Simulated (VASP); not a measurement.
# A single sheet of Bi2Se3: what the settings do to the work function, part 5 of 5

Wanted: the error that each setting leaves in the work function or ionisation potential of a single sheet of Bi2Se3.

VASP 6.6.1, plane waves and PAW; the level of theory is named at each step.

So far. Step 18 (Another level, functional optB88-vdW, disp nonlocal): Against the base run its depth below the vacuum changes by +0.24 eV. Step 19 (Another level, functional r2SCAN, disp none): Against the base run its depth below the vacuum changes by +0.27 eV.

## Step 21: With spin orbit coupling

This step: PBE, spin-orbit coupling; plane waves and PAW (Se, Bi) (VASP 6.6.1).

For heavy elements spin-orbit coupling shifts the highest filled levels.

Contents of INCAR:

```
SYSTEM = Bi2Se3
PREC = Normal
ENCUT = 350
EDIFF = 1E-06
NELM = 120
ISMEAR = 0
SIGMA = 0.05
LREAL = .FALSE.
ALGO = Normal
GGA = PE
LNONCOLLINEAR = .TRUE.
MAGMOM = 0 0 0 0 0 0 0 0 0 0 0 0 0 0 0
NBANDS = 40
GGA_COMPAT = .FALSE.
LASPH = .TRUE.
LSORBIT = .TRUE.
LORBIT = 11
LWAVE = .FALSE.
LCHARG = .FALSE.
KPAR = 4
IDIPOL = 3
LDIPOL = .TRUE.
DIPOL = 0.5 0.5 0.5
LVHAR = .TRUE.
LVACPOTAV = .TRUE.
```

Contents of POSCAR:

```
Bi2Se3
1.0
    4.1430000000      0.0000000000      0.0000000000
   -2.0715000000      3.5879432480      0.0000000000
    0.0000000000      0.0000000000     21.9661842666
Se Bi
3 2
Direct
    0.3333333330      0.6666666670      0.6585660980
    0.6666666670      0.3333333330      0.5000000000
    0.0000000000      0.0000000000      0.3414339020
    0.0000000000      0.0000000000      0.5879522560
    0.3333333330      0.6666666670      0.4120477440
```

Contents of KPOINTS:

```
Automatic mesh
0
Gamma
9 9 1
0 0 0
```

PAW data sets: Se and Bi (PBE family, release 64).

Started as:

```sh
$ mpirun -np 4 vasp_ncl
```

The log of the run:

```text
[... set-up lines as in an earlier step ...]
 entering main loop
       N       E                     dE             d eps       ncg     rms          rms(c)
DAV:   1     0.172092581283E+03    0.17209E+03   -0.74634E+03   960   0.758E+02
DAV:   2     0.452546879927E+01   -0.16757E+03   -0.16273E+03  1432   0.163E+02
DAV:   3    -0.206319518856E+02   -0.25157E+02   -0.24759E+02  1176   0.683E+01
DAV:   4    -0.217255423257E+02   -0.10936E+01   -0.10886E+01  1424   0.160E+01
[...]
DAV:  19    -0.210589957918E+02   -0.96973E-05   -0.11815E-07   656   0.129E-03    0.664E-04
DAV:  20    -0.210590042231E+02   -0.84313E-05   -0.16372E-07   752   0.135E-03    0.479E-04
DAV:  21    -0.210590047317E+02   -0.50851E-06   -0.22193E-08   624   0.532E-04
 [... a notice as in an earlier step ...]

   1 F= -.21059005E+02 E0= -.21059005E+02  d E =-.148516E-12  mag=    -0.0000     0.0000    -0.0000
```

The job ended after 35 s (4 MPI ranks of Intel Xeon 6975P-C (Granite Rapids), shared host; peak memory 2.1 GiB; 2.1 min of CPU time).

Parts of OUTCAR (step 21):

```text
  Total        1.9074916      1.9074916      1.8082503      0.0000000      0.0000000      0.0000000
  in kB        9.3596173      9.3596173      8.8726634      0.0000000      0.0000000      0.0000000
  external PRESSURE =       9.1972993 kB  Pullay stress =       0.0000000 kB

 POSITION                                       TOTAL-FORCE (eV/Angst)
 -----------------------------------------------------------------------------------
     -0.00000      2.39196     14.46618        -0.000000      0.000000      0.330336
      2.07150      1.19598     10.98309        -0.000000      0.000000      0.000000
      0.00000      0.00000      7.50000         0.000000     -0.000000     -0.330336
      0.00000      0.00000     12.91507         0.000000      0.000000     -0.123706
     -0.00000      2.39196      9.05112        -0.000000      0.000000      0.123706
 -----------------------------------------------------------------------------------
    total drift:                                0.000000     -0.000000      0.000120

  FREE ENERGIE OF THE ION-ELECTRON SYSTEM (eV)
  ---------------------------------------------------
  free  energy   TOTEN  =       -21.0590047317 eV

  energy  without entropy=      -21.0590047317  energy(sigma->0) =      -21.05900473

 magnetization (x)
# of ion       s       p       d       tot
------------------------------------------
    1        0.000   0.000   0.000   0.000
    2        0.000  -0.000   0.000  -0.000
    3        0.000   0.000   0.000   0.000
    4       -0.000  -0.000   0.000  -0.000
    5        0.000   0.000   0.000   0.000
--------------------------------------------------
tot          0.000  -0.000   0.000   0.000

 magnetization (y)
# of ion       s       p       d       tot
------------------------------------------
    1        0.000  -0.000   0.000  -0.000
    2        0.000   0.000   0.000   0.000
    3        0.000  -0.000   0.000  -0.000
    4        0.000  -0.000   0.000  -0.000
    5        0.000   0.000   0.000   0.000
--------------------------------------------------
tot          0.000  -0.000   0.000  -0.000

 magnetization (z)
# of ion       s       p       d       tot
------------------------------------------
    1       -0.000   0.000   0.000   0.000
    2        0.000   0.000   0.000   0.000
    3       -0.000   0.000   0.000   0.000
    4        0.000   0.000  -0.000   0.000
    5        0.000  -0.000  -0.000  -0.000
--------------------------------------------------
tot         -0.000   0.000  -0.000  -0.000

[... 1 part as in an earlier step ...]

[... 2 further parts left out ...]
[key lines of the parts left out:]
E-fermi :  -1.4264
```

VASP adds spin-orbit coupling inside the spheres on scalar-relativistic partial waves, which describe the 6p1/2 states imperfectly, so such gaps can be off by a tenth of an eV or more.

This step gave:

* electronic cycles: 21
* free energy (TOTEN): -21.06 eV
* Fermi energy: -1.426 eV
* vacuum levels: 4.219, 4.219 eV
* ionisation potentials of the upper and lower face: 5.898, 5.898 eV
* electron affinities of the upper and lower face: 5.412, 5.412 eV
* highest filled level below the vacuum: 5.898 eV
* gap on the k-mesh: 0.4853 eV
* least direct gap on the k-mesh: 0.8765 eV

Against the base run its depth below the vacuum changes by -0.06 eV.

## Step 22: Cost and result by level

Times are for 4 MPI ranks of Intel Xeon 6975P-C (Granite Rapids), shared host. The runs compared:

| no. | run | electronic cycles | bands | free energy (TOTEN) (eV) | pressure (GPa) | eigenvalues first band | time | memory (GiB) |
| --- | --- | --- | --- | --- | --- | --- | --- | --- |
| 1 | base run | 20 | 20 | -20.20 | 0.7523 | 3 | 8 s | 0.87 |
| 2 | series over the cutoff | 20 | 20 | -20.19 | 0.5758 | 3 | 4.8 s | 0.6 |
| 3 | series over the cutoff | 20 | 20 | -20.20 | 0.7555 | 3 | 6.2 s | 0.72 |
| 4 | series over the smearing | 20 | 20 | -20.20 | 0.7523 | 3 | 8 s | 0.86 |
| 5 | series over the smearing | 20 | 20 | -20.20 | 0.7526 | 3 | 8 s | 0.87 |
| 6 | with spin orbit coupling | 21 | 40 | -21.06 | 0.9197 | 17 | 35 s | 2.1 |

## Step 23: All runs together

This step: slab, study of settings, base PBE; plane waves and PAW (VASP 6.6.1).

This step runs nothing: it gathers the runs above.

This step gave:

- highest filled level below the vacuum: 5.955 eV

Energies of other functionals are not comparable and are left out. All runs:

| change from the base run | level below the vacuum (eV) | shift (eV) | energy change (meV/atom) | core seconds |
| --- | --- | --- | --- | --- |
| base | 5.955 | 0 | 0 | 32 |
| mesh 3 x 3 | 6.204 | 0.249 | 3 | 12.8 |
| mesh 6 x 6 | 6.013 | 0.058 | 0.5 | 27.2 |
| mesh 12 x 12 | 5.949 | -0.007 | -0.5 | 40.8 |
| vacuum 5 A | - | - | -1.5 | 16.8 |
| vacuum 8 A | 5.931 | -0.025 | 0.2 | 19.2 |
| vacuum 24 A | 5.955 | 0 | -0.1 | 40 |
| cutoff 210 eV | 5.949 | -0.006 | 1.6 | 19.2 |
| cutoff 280 eV | 5.953 | -0.002 | 0.1 | 24.8 |
| smearing 0.02 eV | 5.955 | 0 | 0 | 32 |
| smearing 0.4 eV | 5.955 | -0.001 | 0.5 | 32 |
| LDA | 6.168 | 0.213 | - | 23.2 |
| PBEsol | 5.986 | 0.031 | - | 32 |
| RPBE | 5.878 | -0.077 | - | 32 |
| optB88-vdW | 6.195 | 0.24 | - | 300 |
| r2SCAN | 6.222 | 0.267 | - | 96 |
| spin-orbit coupling | 5.898 | -0.058 | - | 140 |

## Step 24: Outcome

| Property | Result |
| --- | --- |
| highest filled level below the vacuum | 5.96 eV |

The base run puts the highest filled level 5.96 eV below the vacuum at the upper face. Among the meshes tried the largest shift is 0.25 eV (mesh 3 x 3, at 0.4 times the cost). Among the vacuum widths the largest shift is -0.03 eV (vacuum 8 A, at 0.6 times the cost). The lower cutoffs shift it by about 0.01 eV or less. The smearing widths shift it by about 0.01 eV or less. With vacuum 5 A no flat vacuum forms, so no level is given there, and the line on vacuum widths holds for the others alone. The functionals span 0.34 eV, from RPBE to r2SCAN. The program warns that it found no field-free region at its default tolerance, also in runs whose level could not be checked against a flat part of the potential; that adds doubt to those levels. The thickness of the slab was not varied, and the small cell can't reconstruct. Costs come from a shared host, and the base run also writes a finer density of states, so small ratios mean little. All runs hold the atoms as cut and share one family of PAW data sets, so relaxation and each functional's own lattice are left out.

[Lines on the potential files, build, host, timing and source positions are cut from VASP's logs without a mark.]

[Logs are printed without paths, hosts, clocks, repeated set-up lines and the standing remarks that a program may print on its own settings, such as how far it seeks lower states.]

[Hosts, paths, dates, database ids (printed as entryN), source tags and the programs' standing remarks are cut or masked in the printed files.]

[Runs that stopped without an error message from VASP are left out.]

[In band tables of VASP the shares of atoms and orbitals are scaled to a sum of 1 inside the atoms' spheres.]
